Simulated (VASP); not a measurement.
# TaW7O24 (a cell with a defect) in VASP: single point with PBE

Aim: the single point of TaW7O24 (a cell with a defect) with PBE.

Program: VASP 6.6.1. These are calculated values, not measurements. Logs are shortened: lines on timing, memory, paths and dates and some standing lists are left out, and cuts for length are marked.

**1. The crystal as given**

The cell holds a defect, 32 atoms: a = 7.570 Å, b = 7.341 Å, c = 7.754 Å, α = 90.00°, β = 90.00°, γ = 90.00°.

**2. Single point, PBE**

The input, INCAR:

```
SYSTEM = TaW7O24
  ALGO = Fast
  EDIFF = 1E-7
  ENCUT = 520
  GGA = PE
  ISIF = 2
  ISMEAR = -1
  LASPH = .True.
  LCHARG = .True.
  LELF = .True.
  LREAL = Auto
  LVHAR = .True.
  LWAVE = .False.
  NBANDS = 148
  NELECT = 254.0
  NELM = 100
  PREC = Accurate
  SIGMA = 0.01
```

The input, KPOINTS:

```
k-points
0
Gamma
  3 3 3
  0 0 0
```

The input, POSCAR:

```
TaW7O24
1.0
    7.5700000000      0.0000000000      0.0000000000
    0.0000000000      7.3410000000      0.0000000000
    0.0000000000      0.0000000000      7.7540000000
Ta W O
1 7 24
Direct
    0.0360388693      0.2500000000      0.4674766399
    0.4692812979      0.7500000000      0.9647370965
    0.5312084074      0.2500000000      0.0360436407
    0.9561308216      0.7500000000      0.5323762113
    0.0351028478      0.2500000000      0.9689906094
    0.4591571385      0.7500000000      0.4697153306
    0.5322927594      0.2500000000      0.5342554588
    0.9677415814      0.7500000000      0.0351495416
   -0.0237402783      0.2500000000      0.7467880692
    0.4287721250      0.7500000000      0.2429952354
    0.5696495681      0.2500000000      0.7598596630
    1.0256695071      0.7500000000      0.2551879249
    0.0007292285     -0.0020621416     -0.0040127304
    0.5033325035     -0.0025844623      0.5017153311
    0.5033325035      0.5025844623      0.5017153311
    0.0007292285      0.5020621416     -0.0040127304
    0.0028614141     -0.0069393997      0.4992721616
    0.5003638834     -0.0006984068      0.0013731264
    0.5003638834      0.5006984068      0.0013731264
    0.0028614141      0.5069393997      0.4992721616
    0.0662250331      0.2500000000      0.2316038269
    0.5270669020      0.7500000000      0.7443385674
    0.4744812620      0.2500000000      0.2563323573
    0.9258128022      0.7500000000      0.7590661073
    0.2704757552      0.2500000000      0.9476250265
    0.2366506464      0.7500000000      0.5455526038
    0.7588514340      0.2500000000      0.4577949685
    0.7320877539      0.7500000000      0.0520651836
    0.2732556422      0.2500000000      0.5422778666
    0.2342227160      0.7500000000     -0.0503050925
    0.7659407053      0.2500000000      1.0480072261
    0.7330506437      0.7500000000      0.4553701595
```

Potentials or basis: VASP PAW PBE potentials, release 64 (Ta_pv, W_sv, O).

Command:

```
> cat potpaw_PBE.64/Ta_pv/POTCAR potpaw_PBE.64/W_sv/POTCAR potpaw_PBE.64/O/POTCAR > POTCAR
> mpirun -np 1 vasp_std > vasp.out
```

OUTCAR:

```text
SYSTEM = TaW7O24
   EDIFF = 1E-7
   ENCUT = 520
   GGA = PE
   ISIF = 2
   ISMEAR = -1
   LASPH = .True.
   LREAL = Auto
   NELECT = 254.0
   NELM = 100
   PREC = Accurate

 ion  position               nearest neighbor table
   1  0.036  0.250  0.467-  21 1.84  29 1.89  17 1.92  20 1.92  27 2.10   9 2.21
   2  0.469  0.750  0.965-  22 1.76  30 1.78  18 1.87  19 1.87  28 2.10  10 2.18
   3  0.531  0.250  0.036-  23 1.76  31 1.78  18 1.87  19 1.87  25 2.09  11 2.16
   4  0.956  0.750  0.532-  24 1.77  32 1.79  17 1.84  20 1.84  26 2.13  12 2.21
   5  0.035  0.250  0.969-   9 1.78  25 1.79  16 1.88  13 1.88  21 2.05  31 2.13
   6  0.459  0.750  0.470-  10 1.77  26 1.78  15 1.86  14 1.86  32 2.08  22 2.19
   7  0.532  0.250  0.534-  11 1.77  27 1.81  15 1.88  14 1.88  29 1.96  23 2.20
   8  0.968  0.750  0.035-  12 1.76  28 1.79  16 1.86  13 1.86  30 2.12  24 2.16
   9  0.976  0.250  0.747-   5 1.78   1 2.21
  10  0.429  0.750  0.243-   6 1.77   2 2.18
  11  0.570  0.250  0.760-   7 1.77   3 2.16
  12  0.026  0.750  0.255-   8 1.76   4 2.21
  13  0.001  0.998  0.996-   8 1.86   5 1.88
  14  0.503  0.997  0.502-   6 1.86   7 1.88
[... 16 lines left out ...]
  31  0.766  0.250  0.048-   3 1.78   5 2.13
  32  0.733  0.750  0.455-   4 1.79   6 2.08

  LATTYP: Found a simple orthorhombic cell.
 ALAT       =     7.3410000000
 B/A-ratio  =     1.0311946601
 C/A-ratio  =     1.0562593652

  Lattice vectors:

 A1 = (   0.0000000000,  -7.3410000000,   0.0000000000)
 A2 = (   7.5700000000,   0.0000000000,   0.0000000000)
 A3 = (   0.0000000000,   0.0000000000,   7.7540000000)

Analysis of symmetry for initial positions (statically):
=====================================================================
 Subroutine PRICEL returns:
 Original cell was already a primitive cell.

 Routine SETGRP: Setting up the symmetry group for a
 simple orthorhombic supercell.

 Subroutine GETGRP returns: Found  2 space group operations
 (whereof  1 operations were pure point group operations)
 out of a pool of  8 trial point group operations.

The static configuration has the point symmetry C_1 .
 The point group associated with its full space group is C_1h.

Analysis of symmetry for dynamics (positions and initial velocities):
=====================================================================
 Subroutine PRICEL returns:
 Original cell was already a primitive cell.

 Routine SETGRP: Setting up the symmetry group for a
 simple orthorhombic supercell.

 Subroutine GETGRP returns: Found  2 space group operations
 (whereof  1 operations were pure point group operations)
 out of a pool of  8 trial point group operations.

The dynamic configuration has the point symmetry C_1 .
 The point group associated with its full space group is C_1h.

 Subroutine INISYM returns: Found  2 space group operations
 (whereof  1 operations are pure point group operations),
 and found     1 'primitive' translations

----------------------------------------------------------------------------------------

                                     Primitive cell

  volume of cell :     430.9004

  direct lattice vectors                    reciprocal lattice vectors
     7.570000000  0.000000000  0.000000000     0.132100396  0.000000000  0.000000000
     0.000000000  7.341000000  0.000000000     0.000000000  0.136221223  0.000000000
     0.000000000  0.000000000  7.754000000     0.000000000  0.000000000  0.128965695

  length of vectors
     7.570000000  7.341000000  7.754000000     0.132100396  0.136221223  0.128965695

  position of ions in fractional coordinates (direct lattice)
     0.036038869  0.250000000  0.467476640
     0.469281298  0.750000000  0.964737097
     0.531208407  0.250000000  0.036043641
     0.956130822  0.750000000  0.532376211
     0.035102848  0.250000000  0.968990609
     0.459157138  0.750000000  0.469715331
[... 24 lines left out ...]
     0.765940705  0.250000000  0.048007226
     0.733050644  0.750000000  0.455370159

  ion indices of the primitive-cell ions
   primitive index   ion index
                 1           1
                 2           2
                 3           3
                 4           4
                 5           5
                 6           6
[... 24 lines left out ...]
                31          31
                32          32

----------------------------------------------------------------------------------------

 KPOINTS: k-points

Automatic generation of k-mesh.
 Grid dimensions read from file:
 generate k-points for:    3    3    3

 Generating k-lattice:

  Cartesian coordinates                     Fractional coordinates (reciprocal lattice)
     0.044033465  0.000000000  0.000000000     0.333333333  0.000000000  0.000000000
     0.000000000  0.045407074  0.000000000     0.000000000  0.333333333  0.000000000
     0.000000000  0.000000000  0.042988565     0.000000000  0.000000000  0.333333333

  Length of vectors
     0.044033465  0.045407074  0.042988565

  Shift w.r.t. Gamma in fractional coordinates (k-lattice)
     0.000000000  0.000000000  0.000000000

 Subroutine IBZKPT returns following result:
 ===========================================

 Found     10 irreducible k-points:

 Following reciprocal coordinates:
            Coordinates               Weight
  0.000000  0.000000  0.000000      1.000000
  0.333333  0.000000  0.000000      2.000000
  0.000000  0.333333  0.000000      2.000000
  0.333333  0.333333  0.000000      4.000000
  0.000000  0.000000  0.333333      2.000000
  0.333333  0.000000  0.333333      2.000000
  0.333333  0.000000 -0.333333      2.000000
  0.000000  0.333333  0.333333      4.000000
  0.333333  0.333333  0.333333      4.000000
  0.333333 -0.333333 -0.333333      4.000000
   k-points           NKPTS =     10   k-points in BZ     NKDIM =     10   number of bands    NBANDS=    148
   number of dos      NEDOS =    301   number of ions     NIONS =     32
   total plane-waves  NPLWV = 188160
   dimension x,y,z NGX =    56 NGY =   56 NGZ =   60
   dimension x,y,z NGXF=   112 NGYF=  112 NGZF=  120
   ions per type =               1   7  24
   NGX,Y,Z   is equivalent  to a cutoff of  12.30, 12.68, 12.86 a.u.
   NGXF,Y,Z  is equivalent  to a cutoff of  24.60, 25.36, 25.73 a.u.
 SYSTEM =  TaW7O24
   PREC   = accura    normal or accurate (medium, high low for compatibility)
   ISTART =      0    job   : 0-new  1-cont  2-samecut
   ICHARG =      2    charge: 1-file 2-atom 10-const
   ISPIN  =      1    spin polarized calculation?
   LNONCOLLINEAR =      F non collinear calculations
   LSORBIT =      F    spin-orbit coupling
   LASPH  =      T    aspherical Exc in radial PAW
   ENCUT  =  520.0 eV  38.22 Ry    6.18 a.u.  14.08 13.65 14.42*2*pi/ulx,y,z
   NELM   =    100;   NELMIN=  2; NELMDL= -5     # of ELM steps
   EDIFF  = 0.1E-06   stopping-criterion for ELM
   LREAL  =      T    real-space projection
   EDIFFG = 0.1E-05   stopping-criterion for IOM
   NSW    =      0    number of steps for IOM
   IBRION =     -1    ionic relax: 0-MD 1-quasi-New 2-CG
   NFREE  =      0    steps in history (QN), initial steepest desc. (CG)
   ISIF   =      2    stress and relaxation
   ISYM   =      2    0-nonsym 1-usesym 2-fastsym
   POTIM  = 0.5000    time-step for ionic-motion
   TEBEG  =    0.0;   TEEND  =   0.0 temperature during run
   PSTRESS=    0.0 pullay stress
   NELECT =     254.0000    total number of electrons
   NUPDOWN=      -1.0000    fix difference up-down
   EMIN   =  10.00;   EMAX   =-10.00  energy-range for DOS
   EFERMI =   0.00;   METHOD = LEGACY
   ISMEAR =    -1;   SIGMA  =   0.01  broadening in eV -4-tet -1-fermi 0-gaus
   EFERMI_NEDOS =   21; number of points for ismear=-14 and -15
   IALGO  =     68    algorithm
   IMIX   =      4    mixing-type and parameters
     AMIX     =   0.40;   BMIX     =  1.00
     AMIX_MAG =   1.60;   BMIX_MAG =  1.00
  volume/ion in A,a.u.               =      13.47        90.87
  Fermi-wavevector in a.u.,A,eV,Ry     =   1.372652  2.593936 25.635736  1.884173
  Thomas-Fermi vector in A             =   2.498240
   LORBIT       =      0    0 simple, 1 ext, 2 COOP (PROOUT), +10 PAW based schemes
   GGA     = PE    functional components
   LHFCALC =     F    Hartree Fock is set to
   AEXX    =    0.0000 exact exchange contribution
   IVDW    =     0    specifies the selected vdW correction
   LEPSILON=     F    determine dielectric tensor
   LRPA    =     F    only Hartree local field effects (RPA)
 non-spin polarized calculation
 RMM-DIIS sequential band-by-band and
  energy-cutoff  :      520.00
  volume of cell :      430.90
 maximum number of plane-waves:     11621
   NGX = 29   NGY = 27   NGZ = 29

 number of electron     254.0000004 magnetization

 Free energy of the ion-electron system (eV)
  ---------------------------------------------------
  ext. energy  EPLUGINS =         0.00000000
  ---------------------------------------------------
  free energy    TOTEN  =      -288.22687518 eV

  energy without entropy =     -288.22687518  energy(sigma->0) =     -288.22687518

 E-fermi :   2.3078     XC(G=0):  -9.9324

 val. band max:        1.9877020246   @ k =   0.0000   0.0000   0.0000
 cond. band min:       3.1829946102   @ k =   0.0000   0.0000   0.0000
 fundamental gap:      1.1952925856
 Fermi energy:         2.3077540884

 k-point     1 :       0.0000    0.0000    0.0000
  band No.  band energies     occupation
      1     -73.0271      2.00000
      2     -72.9342      2.00000
      3     -72.9114      2.00000
      4     -72.8567      2.00000
      5     -72.8104      2.00000
      6     -72.7463      2.00000
[... 131 lines left out ...]
    138       5.9575      0.00000
    139       6.0826      0.00000

 k-point     2 :       0.3333    0.0000    0.0000
  band No.  band energies     occupation
      1     -73.0271      2.00000
      2     -72.9342      2.00000
      3     -72.9114      2.00000
      4     -72.8567      2.00000
      5     -72.8104      2.00000
      6     -72.7463      2.00000
[... 1267 lines left out ...]
    138       5.8970      0.00000
    139       5.9835      0.00000
 [bands above 139 left out]

------------------------ aborting loop because EDIFF is reached ----------------------------------------

  FORCE on cell =-STRESS in cart. coord.  units (eV):
  Direction    XX          YY          ZZ          XY          YZ          ZX
  --------------------------------------------------------------------------------------
  -------------------------------------------------------------------------------------
  Total       27.1844217     51.9068522     24.5461049      0.0000000      0.0000000      0.0335098
  in kB      101.0773346    193.0004736     91.2675238      0.0000000      0.0000000      0.1245963
  external PRESSURE =     128.4484440 kB  Pullay stress =       0.0000000 kB

 VOLUME and BASIS-vectors are now :
 -----------------------------------------------------------------------------
  energy-cutoff  :      520.00
  volume of cell :      430.90
      direct lattice vectors                 reciprocal lattice vectors
     7.570000000  0.000000000  0.000000000     0.132100396  0.000000000  0.000000000
     0.000000000  7.341000000  0.000000000     0.000000000  0.136221223  0.000000000
     0.000000000  0.000000000  7.754000000     0.000000000  0.000000000  0.128965695

 POSITION                                       TOTAL-FORCE (eV/Angst)
 -----------------------------------------------------------------------------------
      0.27281      1.83525      3.62481        -0.103893      0.000000      0.101203
      3.55246      5.50575      7.48057         0.193368      0.000000      0.386424
      4.02125      1.83525      0.27948        -0.196198      0.000000     -0.380706
      7.23791      5.50575      4.12805         0.299242      0.000000     -0.229761
      0.26573      1.83525      7.51355        -0.218903      0.000000      0.307360
      3.47582      5.50575      3.64217         0.312047      0.000000      0.233650
[... 24 lines left out ...]
      5.79817      1.83525      0.37225         0.345590      0.000000      0.028149
      5.54919      5.50575      3.53094        -0.285045      0.000000     -0.114726
 -----------------------------------------------------------------------------------
    total drift:                                0.010340      0.000000      0.013810

  FREE ENERGIE OF THE ION-ELECTRON SYSTEM (eV)
  ---------------------------------------------------
  free  energy   TOTEN  =      -288.2268751798 eV

  energy  without entropy=     -288.2268751798  energy(sigma->0) =     -288.22687518
```

It took 12 min on 1 thread of Intel Xeon 6975P-C (Granite Rapids), shared host; peak memory 0.68 GiB.

Results:

```yaml
Free_energy: -288.2269 eV
Largest_force: 0.432 eV/Å
Band_gap_on_the_k_mesh: 1.20 eV, direct
```

Forces on the atoms (eV/Å):
```
Ta  -0.104  0.000  0.101
W    0.193  0.000  0.386
W   -0.196  0.000 -0.381
W    0.299  0.000 -0.230
W   -0.219  0.000  0.307
W    0.312  0.000  0.234
W   -0.182  0.000 -0.280
W    0.178  0.000 -0.392
O   -0.093  0.000 -0.354
O   -0.061  0.000 -0.374
O    0.062  0.000  0.382
O    0.097  0.000  0.404
O    0.005  0.024 -0.007
O    0.009  0.025  0.001
O    0.009 -0.025  0.001
O    0.005 -0.024 -0.007
O    0.027  0.175 -0.018
O   -0.002  0.009  0.003
O   -0.002 -0.009  0.003
O    0.027 -0.175 -0.018
O    0.051  0.000 -0.102
O    0.092  0.000 -0.404
O   -0.096  0.000  0.408
O   -0.060  0.000  0.383
O    0.304  0.000 -0.037
O   -0.320  0.000  0.109
O    0.258  0.000 -0.073
O   -0.314  0.000  0.039
O   -0.006  0.000  0.030
O   -0.336  0.000 -0.032
O    0.346  0.000  0.028
O   -0.285  0.000 -0.115
```

Levels at points of the mesh, in eV from the valence-band top:
| k point | band 123 | band 124 | band 125 | band 126 | band 127 | band 128 | band 129 | band 130 | band 131 | band 132 |
| --- | --- | --- | --- | --- | --- | --- | --- | --- | --- | --- |
| (0.00, 0.00, 0.00) | -0.62 | -0.55 | -0.45 | -0.22 | 0.00 | 1.20 | 1.41 | 1.67 | 1.91 | 1.98 |

Caveat: the cell carries a net charge on a neutralising background, which shifts energy and pressure; the cell is charged against a uniform background, so pressure and absolute levels hang on convention; spin-orbit coupling is left out, which moves the levels of the heavy elements.
